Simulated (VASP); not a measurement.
# A VASP study of Fe2O3 (Hematite) (PBEsol + U): structure first, properties next

Aim: relax Fe2O3 (Hematite) with PBEsol + U, compute its properties on that cell and hold them against experiment. The steps: relaxing cell and atoms (PBEsol + U), density, ELF and potential (PBEsol + U), band structure (PBEsol + U), total and projected DOS (PBEsol + U), vibrations at Γ (PBEsol + U), optical spectrum (PBEsol + U), electric field gradients (PBEsol + U), core levels (PBEsol + U) and ionic relaxation at fixed cell (PBEsol + U), changed input. The start is a cell from a database of measured crystal structures.

Method: PBEsol, DFT+U (Fe d 4 eV), spin-polarised from a ferromagnetic start; plane waves and PAW (Fe, O), in VASP 6.6.1.

The experiments to compare with:

For Fe2O3, corundum-type alpha (calcined at 1100 C; cited from earlier work on these samples), “The Relationship between the Structural Characteristics of α-Fe2O3 Catalysts and Their Lattice Oxygen Reactivity Regarding Hydrogen” (2023, pmc:10304495) quotes earlier work: lattice constant c (c, hexagonal setting) 13.7438 ± 0.0001 Å [sample calcined at 1100 °C; c varies with calcination temperature (13.7416 to 13.7472 Å)].

“Enhanced Degradation of Norfloxacin Under Visible Light by S-Scheme Fe2O3/g–C3N4 Heterojunctions” (2024, pmc:11547885) reports for Fe2O3, hematite (alpha), by UV-vis diffuse reflectance, Tauc plot (hydrothermally grown particles of about 200 nm): band gap (indirect optical gap from Tauc plot) about 2.03 eV [Tauc plot of diffuse reflectance with baseline correction; sharper of two slopes chosen …].

“Dielectric and Raman Spectroscopy in Hematite crystallites across the Morin Transition” (2019, arxiv:1904.07299) reports for Fe2O3, corundum-type alpha, by Raman spectroscopy, 532 nm (hydrothermally grown cuboids, about 200 nm side): Raman mode (A1g(1)) 225 cm⁻¹ [submicron cuboid crystallites (~200 nm); measurement temperature of this spectrum not …]; Raman mode (A1g(2)) 500 cm⁻¹ [paper lists 500 cm-1 under both A1g and Eg; rounded value; submicron cuboids (~200 nm) …].

This is a report of a sequence of runs, with most program output left out.

**1. Starting point**

Before any relaxation, the start is as follows. The structure is trigonal, space group R-3c (No. 167). Conventional cell: a = 5.038 Å, b = 5.038 Å, c = 13.772 Å, α = 90.00°, β = 90.00°, γ = 120.00°. Nearest to Fe lie 6 O at 1.95 to 2.12 Å. Nearest to O lie 4 Fe at 1.95 to 2.12 Å. Farther neighbours and most contacts between anions are not listed.

As a file:

```cif
data_structure
_symmetry_space_group_name_H-M 'R-3c:H'
_symmetry_Int_Tables_number 167
_cell_length_a 5.0380
_cell_length_b 5.0380
_cell_length_c 13.7720
_cell_angle_alpha 90.000
_cell_angle_beta 90.000
_cell_angle_gamma 120.000
_cell_volume 302.72
loop_
_atom_site_label
_atom_site_type_symbol
_atom_site_symmetry_multiplicity
_atom_site_Wyckoff_symbol
_atom_site_fract_x
_atom_site_fract_y
_atom_site_fract_z
_atom_site_occupancy
Fe1 Fe 12 c 0.66667 0.33333 0.18863 1
O1 O 18 e 0.63923 0.66667 0.41667 1
```

**2. Relaxing cell and atoms (PBEsol + U)**

Properties are meant for the cell that this level of theory prefers, so cell and atoms are relaxed first (ISIF = 3) until forces and stress are small; EDIFFG sets the threshold. PBEsol restores the gradient expansion of exchange and is tuned for the cells of solids. A Hubbard U penalises fractional filling of the localised shell, which semilocal functionals favour.

Contents of INCAR:

```
SYSTEM = Fe2O3
PREC = Accurate
ENCUT = 520
EDIFF = 1E-06
NELM = 100
ISMEAR = 0
SIGMA = 0.05
LREAL = .FALSE.
ALGO = Normal
GGA = PS
NBANDS = 49
ISPIN = 2
MAGMOM = 3 3 3 3 0 0 0 0 0 0
LDAU = .TRUE.
LDAUTYPE = 2
LDAUL = 2 -1
LDAUU = 4 0
LDAUJ = 0 0
LDAUPRINT = 1
LASPH = .TRUE.
LMAXMIX = 4
LORBIT = 11
LWAVE = .FALSE.
LCHARG = .FALSE.
KPAR = 8
IBRION = 2
NSW = 60
ISIF = 3
EDIFFG = -0.01
```

Contents of POSCAR:

```
Fe2O3
1.0
    2.5190000000      1.4543453281      4.5906666667
   -2.5190000000      1.4543453281      4.5906666667
    0.0000000000     -2.9086906562      4.5906666667
Fe O
4 6
Direct
    0.3553000000      0.3553000000      0.3553000000
    0.1447000000      0.1447000000      0.1447000000
    0.6447000000      0.6447000000      0.6447000000
    0.8553000000      0.8553000000      0.8553000000
    0.5559000000      0.9441000000      0.2500000000
    0.2500000000      0.5559000000      0.9441000000
    0.9441000000      0.2500000000      0.5559000000
    0.4441000000      0.0559000000      0.7500000000
    0.7500000000      0.4441000000      0.0559000000
    0.0559000000      0.7500000000      0.4441000000
```

Contents of KPOINTS:

```
Automatic mesh
0
Gamma
7 7 7
0 0 0
```

PAW data sets: Fe and O (PBE family, release 64).

The run is started by

```sh
$ mpirun -np 8 vasp_std
```

It took 9.4 min on 8 MPI ranks of AMD EPYC 7R43, shared host; peak memory 4 GiB; 75 min of CPU time.

The magnetic state follows from one typed start and may not be the lowest. Experiment finds antiferromagnetic order in this phase (below 260 K, pmc:7729397), so this ferromagnetic run describes another state. The gap is read on the k-mesh alone, so it is an upper bound where the band edges lie off the mesh. The PAW data sets were made with PBE, which is usual practice but a small mismatch for other functionals. The run keeps the 12 symmetry operations of its start, so it cannot find a distortion of lower symmetry.

The steps of the relaxation:

```csv
step,energy less that of the first step (eV),largest force (eV/Å),pressure (GPa),volume (Å³)
1,0.0000,0.3535,1.65,100.91
2,-0.0267,0.0789,-1.72,102.42
3,-0.0274,0.1138,-1.31,102.22
4,-0.0316,0.0335,0.48,101.34
5,-0.0322,0.0158,-0.02,101.56
6,-0.0322,0.0157,0.03,101.55
7,-0.0323,0.0093,0.03,101.55
```

```csv
"conventional cell, symmetrised",before,after,change
a (Å),5.038,5.069,+0.6 %
b (Å),5.038,5.069,+0.6 %
c (Å),13.772,13.692,-0.6 %
volume (Å³/atom),10.09,10.16,+0.6 %
```

The atoms that moved most (Å, as changes of fractional coordinates times the final cell):

```csv
atom,dx,dy,dz,length
Fe1,0.000,0.000,-0.022,0.022
Fe2,0.000,0.000,0.022,0.022
Fe4,0.000,0.000,-0.022,0.022
Fe3,0.000,0.000,0.022,0.022
O8,0.009,0.000,0.000,0.009
O5,-0.009,0.000,0.000,0.009
O9,-0.005,0.008,0.000,0.009
O10,-0.005,-0.008,0.000,0.009
```

The relaxed structure:

```cif
data_structure
_symmetry_space_group_name_H-M 'P 1'
_symmetry_Int_Tables_number 1
_cell_length_a 5.4216
_cell_length_b 5.4216
_cell_length_c 5.4216
_cell_angle_alpha 55.740
_cell_angle_beta 55.740
_cell_angle_gamma 55.740
_cell_volume 101.55
loop_
_atom_site_label
_atom_site_type_symbol
_atom_site_fract_x
_atom_site_fract_y
_atom_site_fract_z
_atom_site_occupancy
Fe1 Fe 0.35369 0.35369 0.35369 1
Fe2 Fe 0.14631 0.14631 0.14631 1
Fe3 Fe 0.64631 0.64631 0.64631 1
Fe4 Fe 0.85369 0.85369 0.85369 1
O5 O 0.55407 0.94593 0.25000 1
O6 O 0.25000 0.55407 0.94593 1
O7 O 0.94593 0.25000 0.55407 1
O8 O 0.44593 0.05407 0.75000 1
O9 O 0.75000 0.44593 0.05407 1
O10 O 0.05407 0.75000 0.44593 1
```

Numbers from this step:

| Property | Result |
| --- | --- |
| electrons | 68 |
| bands | 49 |
| irreducible k-points | 44 |
| symmetry operations | 12 |
| free energy (TOTEN) | -71.6081 eV |
| Fermi energy | 3.992 eV |
| pressure | 0.03194 GPa |
| moment of the cell, from the last line of the log | 20 μB |
| metallic | no |
| valence top at k | 0, 0, 0 |
| conduction bottom at k | -0.2857, 0.2857, 0 |
| least direct gap at k | -0.2857, 0.2857, 0 |
| SCF cycles over all ionic steps | 57 |
| gap on the k-mesh | 0.9569 eV |
| least direct gap on the k-mesh | 1.190 eV |

Spin moment in the PAW sphere by atom:

```csv
atom,spin moment in the PAW sphere (μB)
Fe1,4.34
Fe2,4.34
Fe3,4.34
Fe4,4.34
O5,0.37
O6,0.37
O7,0.37
O8,0.37
O9,0.37
O10,0.37
```

It ends with a largest force of 0.009 eV/Å and a pressure of 0.03 GPa. The volume lies +0.6 % from that of the database's start.

**3. Density, ELF and potential (PBEsol + U)**

A single point on the relaxed cell gives a clean self-consistent state, with density, ELF and potential written out.

Changes to INCAR since step 2:

```diff
@@ -23,7 +23,5 @@
 LWAVE = .FALSE.
-LCHARG = .FALSE.
-KPAR = 8
-IBRION = 2
-NSW = 60
-ISIF = 3
-EDIFFG = -0.01
+LCHARG = .TRUE.
+ISIF = 2
+LELF = .TRUE.
+LVHAR = .TRUE.
```

Contents of POSCAR:

```
Fe2O3
1.0
    2.5344226858      1.4632496199      4.5638943523
   -2.5344226858      1.4632496199      4.5638943523
    0.0000000000     -2.9264992398      4.5638943523
Fe O
4 6
Direct
    0.3536889577      0.3536889577      0.3536889577
    0.1463110423      0.1463110423      0.1463110423
    0.6463110423      0.6463110423      0.6463110423
    0.8536889577      0.8536889577      0.8536889577
    0.5540698214      0.9459301786      0.2500000000
    0.2500000000      0.5540698214      0.9459301786
    0.9459301786      0.2500000000      0.5540698214
    0.4459301786      0.0540698214      0.7500000000
    0.7500000000      0.4459301786      0.0540698214
    0.0540698214      0.7500000000      0.4459301786
```

KPOINTS is that of step 2.

The run is started by

```sh
$ mpirun -np 8 vasp_std
```

It took 3.2 min on 8 MPI ranks; peak memory 1.3 GiB; 25 min of CPU time.

With spin, VASP writes an ELF for each channel.

Numbers from this step:

| Quantity | Value |
| --- | --- |
| SCF cycles | 17 |
| bands | 56 |
| free energy (TOTEN) | -71.6091 eV |
| Fermi energy | 3.965 eV |
| pressure | 0.007651 GPa |
| gap on the k-mesh | 0.9568 eV |

Valence electrons inside each PAW sphere by angular momentum. Sphere charges, by row:

```csv
atom,s (e),p (e),d (e),tot (e)
Fe1,0.387,0.556,5.805,6.748
Fe2,0.387,0.556,5.805,6.748
Fe3,0.387,0.556,5.805,6.748
Fe4,0.387,0.556,5.805,6.748
O5,1.554,3.469,0,5.023
O6,1.554,3.469,0,5.023
O7,1.554,3.469,0,5.023
O8,1.554,3.469,0,5.023
O9,1.554,3.469,0,5.023
O10,1.554,3.469,0,5.023
```

Spin density in the ac plane of the conventional cell at fractional y = 0.000, with atoms of Fe and O within 0.2 Å of it.

Ten even steps from '0' (0.0 e/Å³) to '9' (5.5 e/Å³), each cell a mean:
```
00000000000000
00000000000000
42000000000003
94000000000027
21000000000002
00001000000000
00000000000000
42000000000013
94000000000027
21000000000001
00000000000000
00000000000000
00000000000000
00000000000000
41000000000013
94000000000027
21000000000001
00000000000000
00000000000000
42000000000003
94000000000027
20000000000001
00000000000000
00000000000000
```
Columns run along a (5.1 Å), rows up along c (13.7 Å), edges of the conventional cell, whose origin can differ from the input's. Atoms in or near the plane, at fractional coordinates: Fe at (0.00, 0.85), Fe at (0.00, 0.65), Fe at (0.00, 0.15), Fe at (0.00, 0.35), O at (0.30, 0.75), O at (0.33, 0.42), O at (0.36, 0.08), O at (0.70, 0.25), O at (0.67, 0.58), O at (0.64, 0.92).

Electrostatic potential energy in the ac plane of the conventional cell at fractional y = 0.000, with atoms of Fe and O within 0.2 Å of it. With pseudopotentials it is smooth inside the atoms' cores, unlike the true potential.

Ten even steps from '_' (-48 eV) to '@' (5 eV), each cell a mean:
```
@@@@@@@@@@@@@@@@%%%%@@@@@@@@
%%%%@@@@@@@@@@##..__--%%@@%%
==++##@@@@@@@@%%--..==##**==
::==**%%@@@@@@@@@@@@@@##++--
++**%%%%##%%@@@@@@@@@@%%##++
%%%%##..__..%%@@@@@@@@@@@@%%
##%%%%--..--%%@@@@@@@@@@%%%%
==++##%%@@@@@@@@@@@@@@%%**==
::==**%%@@@@@@@@%%%%%%##++--
++**%%@@@@@@@@%%..__--%%##++
%%@@@@@@@@@@@@%%--..++@@@@@@
@@@@@@@@@@@@@@@@@@@@@@@@@@@@
@@@@@@@@%%%%@@@@@@@@@@@@@@@@
%%%%@@**____==@@@@@@@@@@%%%%
==++####::..**@@@@@@@@%%**==
::==**%%@@@@@@@@@@@@@@##++--
++**%%@@@@@@@@@@@@%%%%%%##++
%%@@@@@@@@@@@@@@++____++%%%%
##%%@@@@@@@@@@@@**..::**%%%%
==++##@@@@@@@@@@@@@@@@%%**==
::==**%%%%%%@@@@@@@@@@##++--
++**%%**____++@@@@@@@@%%##++
%%@@@@##::::**@@@@@@@@@@@@@@
@@@@@@@@@@@@@@@@@@@@@@@@@@@@
```
Columns run along a (5.1 Å; values clipped at the 3rd and 97th percentile), rows up along c (13.7 Å), edges of the conventional cell, whose origin can differ from the input's. Atoms in or near the plane, at fractional coordinates: Fe at (0.00, 0.85), Fe at (0.00, 0.65), Fe at (0.00, 0.15), Fe at (0.00, 0.35), O at (0.30, 0.75), O at (0.33, 0.42), O at (0.36, 0.08), O at (0.70, 0.25), O at (0.67, 0.58), O at (0.64, 0.92).

Valence density in the ac plane of the conventional cell at fractional y = 0.000, with atoms of Fe and O within 0.2 Å of it. It is the smooth field of the valence electrons, not physical close to the nuclei.

Ten even steps from '_' (0.0 e/Å³) to '@' (6.7 e/Å³), each cell a mean:
```
________________....________
______________..**%%==..____
==::__________..==**--....--
@@==____________________::##
::..__......______________::
____..++@@++..______________
____..==**==..______________
==::____________________..--
@@==____________....____::##
::..__________..**%%==..__..
______________..==**--______
____________________________
________....________________
______::##%%--______________
==::__::++++::__________..--
@@==____________________::##
::..______________....____::
________________--%%%%--____
________________::****::____
==::____________________..--
@@==..__....____________::##
::..__::##%%--____________..
______..++++::______________
____________________________
```
Columns run along a (5.1 Å), rows up along c (13.7 Å), edges of the conventional cell, whose origin can differ from the input's. Atoms in or near the plane, at fractional coordinates: Fe at (0.00, 0.85), Fe at (0.00, 0.65), Fe at (0.00, 0.15), Fe at (0.00, 0.35), O at (0.30, 0.75), O at (0.33, 0.42), O at (0.36, 0.08), O at (0.70, 0.25), O at (0.67, 0.58), O at (0.64, 0.92).

In this run the pressure is 0.01 GPa, small enough to go on.

**4. Band structure (PBEsol + U)**

Levels along the symmetry lines show where the bands peak and cross; KPOINTS_OPT computes them in the converged potential.

Changes to INCAR since step 3:

```diff
@@ -10,5 +10,5 @@
 GGA = PS
-NBANDS = 49
+NBANDS = 63
 ISPIN = 2
-MAGMOM = 3 3 3 3 0 0 0 0 0 0
+MAGMOM = 4.336 4.336 4.336 4.336 0.37 0.37 0.37 0.37 0.37 0.37
 LDAU = .TRUE.
@@ -23,5 +23,3 @@
 LWAVE = .FALSE.
-LCHARG = .TRUE.
-ISIF = 2
-LELF = .TRUE.
-LVHAR = .TRUE.
+LCHARG = .FALSE.
+KPAR = 8
```

POSCAR is that of step 3.

KPOINTS is that of step 3.

Contents of KPOINTS_OPT:

```
Line mode
12
Line-mode
Reciprocal
  0.00000000   0.00000000   0.00000000 GAMMA
  0.50000000   0.00000000   0.00000000 L

  0.50000000   0.00000000   0.00000000 L
  0.50000000   0.23519567  -0.23519567 B1

  0.76480433   0.50000000   0.23519567 B
  0.50000000   0.50000000   0.50000000 Z

  0.50000000   0.50000000   0.50000000 Z
  0.00000000   0.00000000   0.00000000 GAMMA

  0.00000000   0.00000000   0.00000000 GAMMA
  0.36759784   0.00000000  -0.36759784 X

  0.63240216   0.36759784   0.00000000 Q
  0.50000000   0.50000000   0.00000000 F

  0.50000000   0.50000000   0.00000000 F
  0.63240216   0.63240216   0.23519567 P1

  0.63240216   0.63240216   0.23519567 P1
  0.50000000   0.50000000   0.50000000 Z

  0.50000000   0.00000000   0.00000000 L
  0.76480433   0.36759784   0.36759784 P
```

The run is started by

```sh
$ mpirun -np 8 vasp_std
```

The job ended after 5.2 min (8 MPI ranks; peak memory 6.3 GiB).

Numbers from this step:

| Item | Value |
| --- | --- |
| bands | 63 |
| Fermi energy | 3.948 eV |
| pressure | 0.002557 GPa |
| least gap on mesh and path | 0.9519 eV |
| least direct gap on mesh and path | 1.185 eV |
| conduction bottom at k | 0.3008, 0, -0.3008 |
| least direct gap at k | 0.3008, 0, -0.3008 |

Spin up. The electronic bands at the labelled points (eV, zero at the valence-band top; v1 is the highest filled band, c1 the lowest empty one):

```csv
point,v4,v3,v2,v1,c1,c2
Γ,-0.47,-0.47,0.00,0.00,4.13,7.88
0.45 of the way,-0.51,-0.40,-0.36,-0.26,5.12,8.62
L,-0.90,-0.90,-0.37,-0.37,7.39,7.39
0.45 of the way,-0.63,-0.63,-0.30,-0.30,7.53,7.53
B1,-0.54,-0.54,-0.28,-0.28,8.15,8.15
jump to B,-0.54,-0.54,-0.28,-0.28,8.15,8.15
0.55 of the way,-0.80,-0.80,-0.34,-0.34,7.23,7.23
Z,-0.39,-0.39,-0.39,-0.39,6.72,6.72
0.55 of the way,-0.43,-0.43,-0.12,-0.12,4.94,7.74
Γ,-0.47,-0.47,0.00,0.00,4.13,7.88
0.45 of the way,-0.75,-0.40,-0.37,-0.16,5.49,8.96
X,-0.74,-0.41,-0.26,-0.23,7.94,8.04
jump to Q,-0.74,-0.41,-0.26,-0.23,7.94,8.04
0.55 of the way,-0.77,-0.29,-0.24,-0.23,7.87,8.05
F,-0.74,-0.31,-0.23,-0.19,7.85,8.05
0.55 of the way,-0.72,-0.36,-0.32,-0.19,7.92,8.15
P1,-0.67,-0.53,-0.43,-0.21,8.07,8.11
0.45 of the way,-0.94,-0.58,-0.54,-0.25,7.26,7.27
Z,-0.39,-0.39,-0.39,-0.39,6.72,6.72
jump to L,-0.90,-0.90,-0.37,-0.37,7.39,7.39
0.45 of the way,-0.92,-0.49,-0.47,-0.36,7.54,7.61
P,-0.67,-0.53,-0.43,-0.21,8.07,8.11
```

Of the projections kept (Fe, O), the largest for each band there; the rest of the weight can lie on other orbitals:

```csv
point,v4,v3,v2,v1,c1,c2
Γ,O 0.67,O 0.67,O 0.65,O 0.65,Fe 0.53,Fe 0.74
L,O 0.68,O 0.68,O 0.73,O 0.73,O 0.60,O 0.60
B1,O 0.69,O 0.69,O 0.68,O 0.68,O 0.57,O 0.57
B,O 0.69,O 0.69,O 0.68,O 0.68,O 0.57,O 0.57
Z,O 0.70,O 0.70,O 0.70,O 0.70,O 0.56,O 0.56
Γ,O 0.67,O 0.67,O 0.65,O 0.65,Fe 0.53,Fe 0.74
```

Spin down. The electronic bands at the labelled points (eV, zero at the valence-band top; v1 is the highest filled band, c1 the lowest empty one):

```csv
point,v4,v3,v2,v1,c1,c2,c3,c4
Γ,-2.02,-1.11,-1.11,-0.95,1.25,1.31,1.31,1.65
0.45 of the way,-1.89,-1.84,-1.31,-1.12,1.17,1.28,1.50,1.51
L,-2.10,-2.10,-1.17,-1.17,1.14,1.14,1.70,1.70
0.45 of the way,-1.91,-1.91,-1.26,-1.26,1.05,1.05,1.73,1.73
B1,-1.94,-1.94,-1.41,-1.41,1.12,1.12,1.51,1.51
jump to B,-1.94,-1.94,-1.41,-1.41,1.12,1.12,1.51,1.51
0.55 of the way,-1.96,-1.96,-1.57,-1.57,1.45,1.45,1.46,1.46
Z,-1.73,-1.73,-1.73,-1.73,1.58,1.58,1.58,1.58
0.55 of the way,-2.16,-1.59,-1.17,-1.17,1.34,1.34,1.46,1.58
Γ,-2.02,-1.11,-1.11,-0.95,1.25,1.31,1.31,1.65
0.45 of the way,-2.07,-1.71,-1.40,-1.11,1.09,1.26,1.55,1.55
X,-2.08,-1.71,-1.61,-1.20,1.02,1.11,1.54,1.54
jump to Q,-2.08,-1.71,-1.61,-1.20,1.02,1.11,1.54,1.54
0.55 of the way,-2.08,-1.89,-1.70,-1.26,1.13,1.24,1.33,1.41
F,-2.01,-2.00,-1.73,-1.28,1.20,1.21,1.35,1.36
0.55 of the way,-1.99,-1.93,-1.77,-1.31,1.17,1.21,1.34,1.46
P1,-1.95,-1.83,-1.79,-1.32,1.17,1.23,1.35,1.62
0.45 of the way,-2.00,-1.90,-1.70,-1.47,1.37,1.39,1.51,1.55
Z,-1.73,-1.73,-1.73,-1.73,1.58,1.58,1.58,1.58
jump to L,-2.10,-2.10,-1.17,-1.17,1.14,1.14,1.70,1.70
0.45 of the way,-2.12,-1.72,-1.32,-1.28,1.09,1.28,1.48,1.75
P,-1.95,-1.83,-1.79,-1.32,1.17,1.23,1.35,1.62
```

Of the projections kept (Fe, O), the largest for each band there; the rest of the weight can lie on other orbitals:

```csv
point,v4,v3,v2,v1,c1,c2,c3,c4
Γ,O 0.66,O 0.82,O 0.82,O 0.83,Fe 0.96,Fe 0.99,Fe 0.99,Fe 0.94
L,O 0.73,O 0.73,O 0.86,O 0.86,Fe 0.96,Fe 0.96,Fe 0.90,Fe 0.90
B1,O 0.79,O 0.79,O 0.83,O 0.83,Fe 0.98,Fe 0.98,Fe 0.94,Fe 0.94
B,O 0.79,O 0.79,O 0.83,O 0.83,Fe 0.98,Fe 0.98,Fe 0.94,Fe 0.94
Z,O 0.73,O 0.73,O 0.73,O 0.73,Fe 0.97,Fe 0.97,Fe 0.97,Fe 0.97
Γ,O 0.66,O 0.82,O 0.82,O 0.83,Fe 0.96,Fe 0.99,Fe 0.99,Fe 0.94
```

The path finds the gap of the mesh within 0.02 eV, so the mesh comes close to both band edges.

[end of part 1 of 2]

[Lines on the potential files, build, host, timing and source positions are cut from VASP's logs without a mark.]

[Logs are printed without paths, hosts, clocks, repeated set-up lines and the standing remarks that a program may print on its own settings, such as how far it seeks lower states.]

[Hosts, paths, dates, database ids (printed as entryN), source tags and the programs' standing remarks are cut or masked in the printed files.]

[A measured line is paired with the nearest computed mode of its activity, which favours agreement.]

[In band tables of VASP the shares of atoms and orbitals are scaled to a sum of 1 inside the atoms' spheres.]
